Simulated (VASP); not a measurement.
# Si (P2_1/m) in VASP: further runs

Aim: see how the results for Si move with the level of theory and the settings. Levels: PBE, r2SCAN. Tasks: single point.

All numbers are computed with VASP 6.6.1; they aren't measurements. Logs are shortened: lines on timing, memory, paths and dates and some standing lists are left out, and cuts for length are marked.

## Step 1: The cell of the first run

Symmetry: P2_1/m, No. 11, monoclinic system. Conventional cell: a = 3.762 Å, b = 6.341 Å, c = 3.833 Å, α = 90.00°, β = 118.18°, γ = 90.00°. Within 3.1 Å of Si (site symmetry 1) lie 4 Si at 2.34 to 2.37 Å.

## Step 2: Single point, PBE (shear xy strain -4.2%)

INCAR

```
PREC = Accurate
ENCUT = 520
EDIFF = 1E-7
ISMEAR = -1
SIGMA = 0.02
LREAL = F
LASPH = T
NELM = 80
ALGO = Normal
ISIF = 2
LWAVE = F
LCHARG = T
GGA = PE
LELF = T
LVHAR = T
NBANDS = 16
```

KPOINTS

```
regular mesh
0
Gamma
  12 12 4
```

POSCAR

```
Si
1.0
    3.8321168108     -0.0806660589      0.0000000000
   -1.9859172616      3.3590435378      0.0000000000
    0.0000000000      0.0000000000      6.3412386841
Si
4
Direct
    0.3368635320      0.6668652623      0.0630500933
    0.6631364680      0.3331347377      0.5630500933
    0.3368635320      0.6668652623      0.4369499067
    0.6631364680      0.3331347377      0.9369499067
```

Potentials or basis: VASP PAW PBE potentials, release 64 (Si).

On the command line:

```console
> cat potpaw_PBE.64/Si/POTCAR > POTCAR
> mpirun -np 1 vasp_std > vasp.out
```

OUTCAR:

```text
PREC = Accurate
   ENCUT = 520
   EDIFF = 1E-7
   ISMEAR = -1
   LREAL = F
   LASPH = T
   NELM = 80
   ISIF = 2
   GGA = PE

 ion  position               nearest neighbor table
   1  0.337  0.667  0.063-   4 2.34   4 2.35   4 2.37   3 2.37
   2  0.663  0.333  0.563-   3 2.34   3 2.35   3 2.37   4 2.37
   3  0.337  0.667  0.437-   2 2.34   2 2.35   2 2.37   1 2.37
   4  0.663  0.333  0.937-   1 2.34   1 2.35   1 2.37   2 2.37

  LATTYP: Found a simple monoclinic cell.
 ALAT       =     3.7624741421
 B/A-ratio  =     1.6853906352
 C/A-ratio  =     1.0187354337
 COS(beta)  =    -0.4722414104

  Lattice vectors:

 A1 = (   1.8461995492,   3.2783774789,   0.0000000000)
 A2 = (   0.0000000000,   0.0000000000,  -6.3412386841)
 A3 = (  -3.8321168108,   0.0806660589,   0.0000000000)

Analysis of symmetry for initial positions (statically):
=====================================================================
 Subroutine PRICEL returns:
 Original cell was already a primitive cell.

 Routine SETGRP: Setting up the symmetry group for a
 simple monoclinic supercell.

 Subroutine GETGRP returns: Found  4 space group operations
 (whereof  2 operations were pure point group operations)
 out of a pool of  4 trial point group operations.

The static configuration has the point symmetry S_2 .
 The point group associated with its full space group is C_2h.

Analysis of symmetry for dynamics (positions and initial velocities):
=====================================================================
 Subroutine PRICEL returns:
 Original cell was already a primitive cell.

 Routine SETGRP: Setting up the symmetry group for a
 simple monoclinic supercell.

 Subroutine GETGRP returns: Found  4 space group operations
 (whereof  2 operations were pure point group operations)
 out of a pool of  4 trial point group operations.

The dynamic configuration has the point symmetry S_2 .
 The point group associated with its full space group is C_2h.

 Subroutine INISYM returns: Found  4 space group operations
 (whereof  2 operations are pure point group operations),
 and found     1 'primitive' translations

----------------------------------------------------------------------------------------

                                     Primitive cell

  volume of cell :      80.6102

  direct lattice vectors                    reciprocal lattice vectors
     3.832116811 -0.080666059  0.000000000     0.264240878  0.156223197  0.000000000
    -1.985917262  3.359043538  0.000000000     0.006345637  0.301455429  0.000000000
     0.000000000  0.000000000  6.341238684     0.000000000  0.000000000  0.157697896

  length of vectors
     3.832965727  3.902184114  6.341238684     0.306967309  0.301522209  0.157697896

  position of ions in fractional coordinates (direct lattice)
     0.336863532  0.666865262  0.063050093
     0.663136468  0.333134738  0.563050093
     0.336863532  0.666865262  0.436949907
     0.663136468  0.333134738  0.936949907

  ion indices of the primitive-cell ions
   primitive index   ion index
                 1           1
                 2           2
                 3           3
                 4           4

----------------------------------------------------------------------------------------

 KPOINTS: regular mesh

Automatic generation of k-mesh.
 Grid dimensions read from file:
 generate k-points for:   12   12    4

 Generating k-lattice:

  Cartesian coordinates                     Fractional coordinates (reciprocal lattice)
     0.022020073  0.013018600  0.000000000     0.083333333  0.000000000  0.000000000
     0.000528803  0.025121286  0.000000000     0.000000000  0.083333333  0.000000000
     0.000000000  0.000000000  0.039424474     0.000000000  0.000000000  0.250000000

  Length of vectors
     0.025580609  0.025126851  0.039424474

  Shift w.r.t. Gamma in fractional coordinates (k-lattice)
     0.000000000  0.000000000  0.000000000

 Subroutine IBZKPT returns following result:
 ===========================================

 Found    222 irreducible k-points:

 Following reciprocal coordinates:
            Coordinates               Weight
  0.000000  0.000000  0.000000      1.000000
  0.083333 -0.000000  0.000000      2.000000
  0.166667 -0.000000  0.000000      2.000000
  0.250000  0.000000  0.000000      2.000000
  0.333333 -0.000000  0.000000      2.000000
  0.416667  0.000000  0.000000      2.000000
[... 16 lines left out ...]
  0.250000  0.166667  0.000000      2.000000
  0.333333  0.166667  0.000000      2.000000
 [... further k-points ...]
   k-points           NKPTS =    222   k-points in BZ     NKDIM =    222   number of bands    NBANDS=     16
   number of dos      NEDOS =    301   number of ions     NIONS =      4
   total plane-waves  NPLWV =  43200
   dimension x,y,z NGX =    30 NGY =   30 NGZ =   48
   dimension x,y,z NGXF=    60 NGYF=   60 NGZF=   96
   ions per type =               4
   NGX,Y,Z   is equivalent  to a cutoff of  13.01, 12.78, 12.58 a.u.
   NGXF,Y,Z  is equivalent  to a cutoff of  26.02, 25.56, 25.17 a.u.
 SYSTEM =  unknown system
   PREC   = accura    normal or accurate (medium, high low for compatibility)
   ISTART =      0    job   : 0-new  1-cont  2-samecut
   ICHARG =      2    charge: 1-file 2-atom 10-const
   ISPIN  =      1    spin polarized calculation?
   LNONCOLLINEAR =      F non collinear calculations
   LSORBIT =      F    spin-orbit coupling
   LASPH  =      T    aspherical Exc in radial PAW
   ENCUT  =  520.0 eV  38.22 Ry    6.18 a.u.   7.13  7.26 11.79*2*pi/ulx,y,z
   NELM   =     80;   NELMIN=  2; NELMDL= -5     # of ELM steps
   EDIFF  = 0.1E-06   stopping-criterion for ELM
   LREAL  =      F    real-space projection
   EDIFFG = 0.1E-05   stopping-criterion for IOM
   NSW    =      0    number of steps for IOM
   IBRION =     -1    ionic relax: 0-MD 1-quasi-New 2-CG
   NFREE  =      0    steps in history (QN), initial steepest desc. (CG)
   ISIF   =      2    stress and relaxation
   ISYM   =      2    0-nonsym 1-usesym 2-fastsym
   POTIM  = 0.5000    time-step for ionic-motion
   TEBEG  =    0.0;   TEEND  =   0.0 temperature during run
   PSTRESS=    0.0 pullay stress
   NELECT =      16.0000    total number of electrons
   NUPDOWN=      -1.0000    fix difference up-down
   EMIN   =  10.00;   EMAX   =-10.00  energy-range for DOS
   EFERMI =   0.00;   METHOD = LEGACY
   ISMEAR =    -1;   SIGMA  =   0.02  broadening in eV -4-tet -1-fermi 0-gaus
   EFERMI_NEDOS =   21; number of points for ismear=-14 and -15
   IALGO  =     38    algorithm
   IMIX   =      4    mixing-type and parameters
     AMIX     =   0.40;   BMIX     =  1.00
     AMIX_MAG =   1.60;   BMIX_MAG =  1.00
  volume/ion in A,a.u.               =      20.15       136.00
  Fermi-wavevector in a.u.,A,eV,Ry     =   0.954959  1.804612 12.407799  0.911947
  Thomas-Fermi vector in A             =   2.083754
   LORBIT       =      0    0 simple, 1 ext, 2 COOP (PROOUT), +10 PAW based schemes
   GGA     = PE    functional components
   LHFCALC =     F    Hartree Fock is set to
   AEXX    =    0.0000 exact exchange contribution
   IVDW    =     0    specifies the selected vdW correction
   LEPSILON=     F    determine dielectric tensor
   LRPA    =     F    only Hartree local field effects (RPA)
 non-spin polarized calculation
  energy-cutoff  :      520.00
  volume of cell :       80.61
 maximum number of plane-waves:      2188
 NGX is ok and might be reduce to    30
   NGX = 15   NGY = 15   NGZ = 23

 number of electron      16.0000000 magnetization

 Free energy of the ion-electron system (eV)
  ---------------------------------------------------
  ext. energy  EPLUGINS =         0.00000000
  ---------------------------------------------------
  free energy    TOTEN  =       -21.62245701 eV

  energy without entropy =      -21.62235672  energy(sigma->0) =      -21.62240687

 E-fermi :   6.1799     XC(G=0):  -9.3811

 val. band max:        6.1661992599   @ k =   0.5000   0.0000   0.0000
 cond. band min:       6.1966341968   @ k =   0.0000   0.0000   0.0000
 fundamental gap:      0.0304349368
 Fermi energy:         6.1799139162

 k-point     1 :       0.0000    0.0000    0.0000
  band No.  band energies     occupation
      1      -6.1665      2.00000
      2      -3.8940      2.00000
      3      -1.1941      2.00000
      4       4.3282      2.00000
      5       4.6899      2.00000
      6       5.6545      2.00000
[... 8 lines left out ...]
     15      10.4419      0.00000
     16      11.7092      0.00000

 k-point     2 :       0.0833   -0.0000    0.0000
  band No.  band energies     occupation
      1      -6.0824      2.00000
      2      -3.8081      2.00000
      3      -1.1467      2.00000
      4       3.9433      2.00000
      5       4.2041      2.00000
      6       5.5161      2.00000
[... 8 lines left out ...]
     15      10.7868      0.00000
     16      11.5284      0.00000

 k-point     3 :       0.1667   -0.0000    0.0000
  band No.  band energies     occupation
      1      -5.8322      2.00000
      2      -3.5521      2.00000
      3      -1.0305      2.00000
      4       2.7763      2.00000
      5       3.7752      2.00000
      6       4.3201      2.00000
[... 8 lines left out ...]
     15      11.2138      0.00000
     16      11.4899      0.00000

 k-point     4 :       0.2500    0.0000    0.0000
  band No.  band energies     occupation
      1      -5.4233      2.00000
      2      -3.1320      2.00000
      3      -0.9644      2.00000
      4       1.7125      2.00000
      5       2.9954      2.00000
      6       3.3525      2.00000
[... 8 lines left out ...]
     15      11.9948      0.00000
     16      12.4050      0.00000
[... 324 lines left out ...]
 k-point    22 :       0.1667    0.1667    0.0000
  band No.  band energies     occupation
      1      -5.1834      2.00000
      2      -2.8843      2.00000
      3      -1.0228      2.00000
      4       1.5187      2.00000
      5       2.4934      2.00000
      6       2.6356      2.00000
[... 8 lines left out ...]
     15      10.6443      0.00000
     16      12.6030      0.00000

 k-point    23 :       0.2500    0.1667    0.0000
  band No.  band energies     occupation
      1      -4.6385      2.00000
      2      -2.3166      2.00000
      3      -1.3927      2.00000
      4       1.3519      2.00000
      5       1.4934      2.00000
      6       2.0213      2.00000
[... 8 lines left out ...]
     15      12.0104      0.00000
     16      12.6670      0.00000

 k-point    24 :       0.3333    0.1667    0.0000
  band No.  band energies     occupation
      1      -4.0150      2.00000
      2      -2.0391      2.00000
      3      -1.6530      2.00000
      4       0.5308      2.00000
      5       1.3337      2.00000
      6       1.8978      2.00000
[... 8 lines left out ...]
     15      12.4208      0.00000
     16      12.5059      0.00000

 [... further k-points ...]
[... 5 lines left out ...]
  --------------------------------------------------------------------------------------
  -------------------------------------------------------------------------------------
  Total        0.6081927      0.6985652      0.4949014      1.4218632      0.0000000      0.0000000
  in kB       12.0882111     13.8844208      9.8364757     28.2604236      0.0000000      0.0000000
  external PRESSURE =      11.9363692 kB  Pullay stress =       0.0000000 kB

 VOLUME and BASIS-vectors are now :
 -----------------------------------------------------------------------------
  energy-cutoff  :      520.00
  volume of cell :       80.61
      direct lattice vectors                 reciprocal lattice vectors
     3.832116811 -0.080666059  0.000000000     0.264240878  0.156223197  0.000000000
    -1.985917262  3.359043538  0.000000000     0.006345637  0.301455429  0.000000000
     0.000000000  0.000000000  6.341238684     0.000000000  0.000000000  0.157697896

 POSITION                                       TOTAL-FORCE (eV/Angst)
 -----------------------------------------------------------------------------------
     -0.03344      2.21286      0.39982         0.021468      0.001405      0.000757
      1.87964      1.06552      3.57044        -0.021468     -0.001405      0.000757
     -0.03344      2.21286      2.77080         0.021468      0.001405     -0.000757
      1.87964      1.06552      5.94142        -0.021468     -0.001405     -0.000757
 -----------------------------------------------------------------------------------
    total drift:                                0.000000      0.000000      0.000000

  FREE ENERGIE OF THE ION-ELECTRON SYSTEM (eV)
  ---------------------------------------------------
  free  energy   TOTEN  =       -21.6224570123 eV

  energy  without entropy=      -21.6223567188  energy(sigma->0) =      -21.62240687
```

Wall time 2.5 min (1 thread of Intel Xeon 6975P-C (Granite Rapids), shared host); peak memory 0.32 GiB.

What came out:

```yaml
Free_energy: -21.6225 eV
Pressure: 1.2 GPa
Largest_force: 0.022 eV/Å
Band_gap_on_the_k_mesh: zero (band 8 reaches 6.20 eV, above the bottom of band 9 at 6.17 eV)
```

Forces on the atoms (eV/Å):
```
Si   0.021  0.001  0.001
Si  -0.021 -0.001  0.001
Si   0.021  0.001 -0.001
Si  -0.021 -0.001 -0.001
```

Caveat: the cell differs from its parent crystal (shear xy strain -4.2%).

## Step 3: Single point, r2SCAN (shear xy strain -4.2%)

POSCAR is that of step 2.

INCAR.step1

```
SYSTEM = Si
  PREC = Accurate
  ENCUT = 520
  ISMEAR = -1
  SIGMA = 0.02
  LREAL = .False.
  LASPH = .True.
  NELM = 80
  NBANDS = 16
  GGA = PE
  ALGO = Normal
  EDIFF = 1E-4
  LWAVE = .True.
  LCHARG = .False.
```

INCAR.step2

```
SYSTEM = Si
  PREC = Accurate
  ENCUT = 520
  EDIFF = 1E-7
  ISMEAR = -1
  SIGMA = 0.02
  LREAL = .False.
  LASPH = .True.
  NELM = 80
  ALGO = Normal
  ISIF = 2
  LWAVE = .False.
  LCHARG = .False.
  METAGGA = R2SCAN
  LMIXTAU = .True.
  NBANDS = 16
  ISTART = 1
```

KPOINTS

```
regular mesh
0
Gamma
  12 12 4
  0 0 0
```

Potentials or basis: VASP PAW PBE potentials, release 64 (Si).

On the command line:

```console
> cat potpaw_PBE.64/Si/POTCAR > POTCAR
> cp INCAR.step1 INCAR
> mpirun -np 1 vasp_std > vasp.out
> cp INCAR.step2 INCAR
> mpirun -np 1 vasp_std > vasp.out
```

OUTCAR:

```text
SYSTEM = Si
   PREC = Accurate
   ENCUT = 520
   EDIFF = 1E-7
   ISMEAR = -1
   LREAL = .False.
   LASPH = .True.
   NELM = 80
   ISIF = 2
   METAGGA = R2SCAN
   ISTART = 1

 ion  position               nearest neighbor table
   1  0.337  0.667  0.063-   4 2.34   4 2.35   4 2.37   3 2.37
   2  0.663  0.333  0.563-   3 2.34   3 2.35   3 2.37   4 2.37
   3  0.337  0.667  0.437-   2 2.34   2 2.35   2 2.37   1 2.37
   4  0.663  0.333  0.937-   1 2.34   1 2.35   1 2.37   2 2.37

  LATTYP: Found a simple monoclinic cell.
 ALAT       =     3.7624741421
 B/A-ratio  =     1.6853906352
 C/A-ratio  =     1.0187354337
 COS(beta)  =    -0.4722414104

  Lattice vectors:

 A1 = (   1.8461995492,   3.2783774789,   0.0000000000)
 A2 = (   0.0000000000,   0.0000000000,  -6.3412386841)
 A3 = (  -3.8321168108,   0.0806660589,   0.0000000000)

Analysis of symmetry for initial positions (statically):
[... 173 lines left out ...]
  ext. energy  EPLUGINS =         0.00000000
  ---------------------------------------------------
  free energy    TOTEN  =       -35.01691564 eV

  energy without entropy =      -35.01689501  energy(sigma->0) =      -35.01690532

 E-fermi :   6.2027     XC(G=0):  -9.8264

 val. band max:        6.1354648322   @ k =   0.0000   0.0000   0.0000
 cond. band min:       6.2702994981   @ k =   0.5000   0.0000   0.0000
 fundamental gap:      0.1348346659
 Fermi energy:         6.2027099543

 k-point     1 :       0.0000    0.0000    0.0000
  band No.  band energies     occupation
      1      -6.8207      2.00000
      2      -4.4302      2.00000
      3      -1.5817      2.00000
      4       4.1518      2.00000
      5       4.5338      2.00000
      6       5.5620      2.00000
[... 433 lines left out ...]
      3      -2.0620      2.00000
      4       0.2382      2.00000
      5       1.0457      2.00000
      6       1.6309      2.00000
[... 8 lines left out ...]
     15      12.8526      0.00000
     16      12.8863      0.00000

 [... further k-points ...]
[... 5 lines left out ...]
  --------------------------------------------------------------------------------------
  -------------------------------------------------------------------------------------
  Total       -0.1216651     -0.0361996     -0.1453795      1.5525035      0.0000000      0.0000000
  in kB       -2.4181697     -0.7194896     -2.8895095     30.8569814      0.0000000      0.0000000
  external PRESSURE =      -2.0090563 kB  Pullay stress =       0.0000000 kB

 VOLUME and BASIS-vectors are now :
 -----------------------------------------------------------------------------
  energy-cutoff  :      520.00
  volume of cell :       80.61
      direct lattice vectors                 reciprocal lattice vectors
     3.832116811 -0.080666059  0.000000000     0.264240878  0.156223197  0.000000000
    -1.985917262  3.359043538  0.000000000     0.006345637  0.301455429  0.000000000
     0.000000000  0.000000000  6.341238684     0.000000000  0.000000000  0.157697896

 POSITION                                       TOTAL-FORCE (eV/Angst)
 -----------------------------------------------------------------------------------
     -0.03344      2.21286      0.39982         0.000293      0.000599      0.001164
      1.87964      1.06552      3.57044        -0.000293     -0.000599      0.001164
     -0.03344      2.21286      2.77080         0.000293      0.000599     -0.001164
      1.87964      1.06552      5.94142        -0.000293     -0.000599     -0.001164
 -----------------------------------------------------------------------------------
    total drift:                                0.000000      0.000000      0.000000

  FREE ENERGIE OF THE ION-ELECTRON SYSTEM (eV)
  ---------------------------------------------------
  free  energy   TOTEN  =       -35.0169156373 eV

  energy  without entropy=      -35.0168950095  energy(sigma->0) =      -35.01690532
```

OUTCAR.step1:

```text
SYSTEM = Si
   PREC = Accurate
   ENCUT = 520
   ISMEAR = -1
   LREAL = .False.
   LASPH = .True.
   NELM = 80
[... 688 lines left out ...]
      1.87964      1.06552      3.57044        -0.021932     -0.001393      0.001007
     -0.03344      2.21286      2.77080         0.021932      0.001393     -0.001007
      1.87964      1.06552      5.94142        -0.021932     -0.001393     -0.001007
 -----------------------------------------------------------------------------------
    total drift:                                0.000000      0.000000      0.000000

  FREE ENERGIE OF THE ION-ELECTRON SYSTEM (eV)
  ---------------------------------------------------
  free  energy   TOTEN  =       -21.6224544037 eV

  energy  without entropy=      -21.6223541757  energy(sigma->0) =      -21.62240429
```

OSZICAR.step1:

```text
N       E                     dE             d eps       ncg     rms          rms(c)
DAV:   1     0.266218928896E+02    0.26622E+02   -0.59523E+03  7104   0.819E+02
DAV:   2    -0.200910646754E+02   -0.46713E+02   -0.42289E+02  9712   0.121E+02
DAV:   3    -0.219628936385E+02   -0.18718E+01   -0.18582E+01  9744   0.226E+01
DAV:   4    -0.219844665675E+02   -0.21573E-01   -0.21568E-01  8672   0.314E+00
DAV:   5    -0.219848439715E+02   -0.37740E-03   -0.37738E-03  9872   0.393E-01    0.684E+00
DAV:   6    -0.217338229910E+02    0.25102E+00   -0.10310E-01  8288   0.153E+00    0.416E+00
DAV:   7    -0.216197992347E+02    0.11402E+00   -0.21606E-01  8656   0.230E+00    0.255E-01
DAV:   8    -0.216218816917E+02   -0.20825E-02   -0.16444E-02  8528   0.670E-01    0.123E-01
DAV:   9    -0.216222826150E+02   -0.40092E-03   -0.68458E-04  9728   0.153E-01    0.907E-02
DAV:  10    -0.216224384135E+02   -0.15580E-03   -0.16686E-04  7744   0.647E-02    0.240E-02
DAV:  11    -0.216224544037E+02   -0.15990E-04   -0.25247E-05  4784   0.282E-02
   1 F= -.21622454E+02 E0= -.21622404E+02  d E =-.100228E-03
```

It took 9.3 min on 1 thread of Intel Xeon 6975P-C (Granite Rapids), shared host; peak memory 0.34 GiB.

What came out:

| Quantity | Value |
| --- | --- |
| Free energy | -35.0169 eV |
| Pressure | -0.2 GPa |
| Band gap on the k mesh | 0.13 eV, indirect (least direct gap 1.06 eV) |

Stress tensor (GPa, compression positive):
```
-0.24  3.09  0.00
 3.09 -0.07  0.00
 0.00  0.00 -0.29
```

Caveat: the cell differs from its parent crystal (shear xy strain -4.2%); the PAW data sets were made with another functional, which shifts forces and pressure a little.
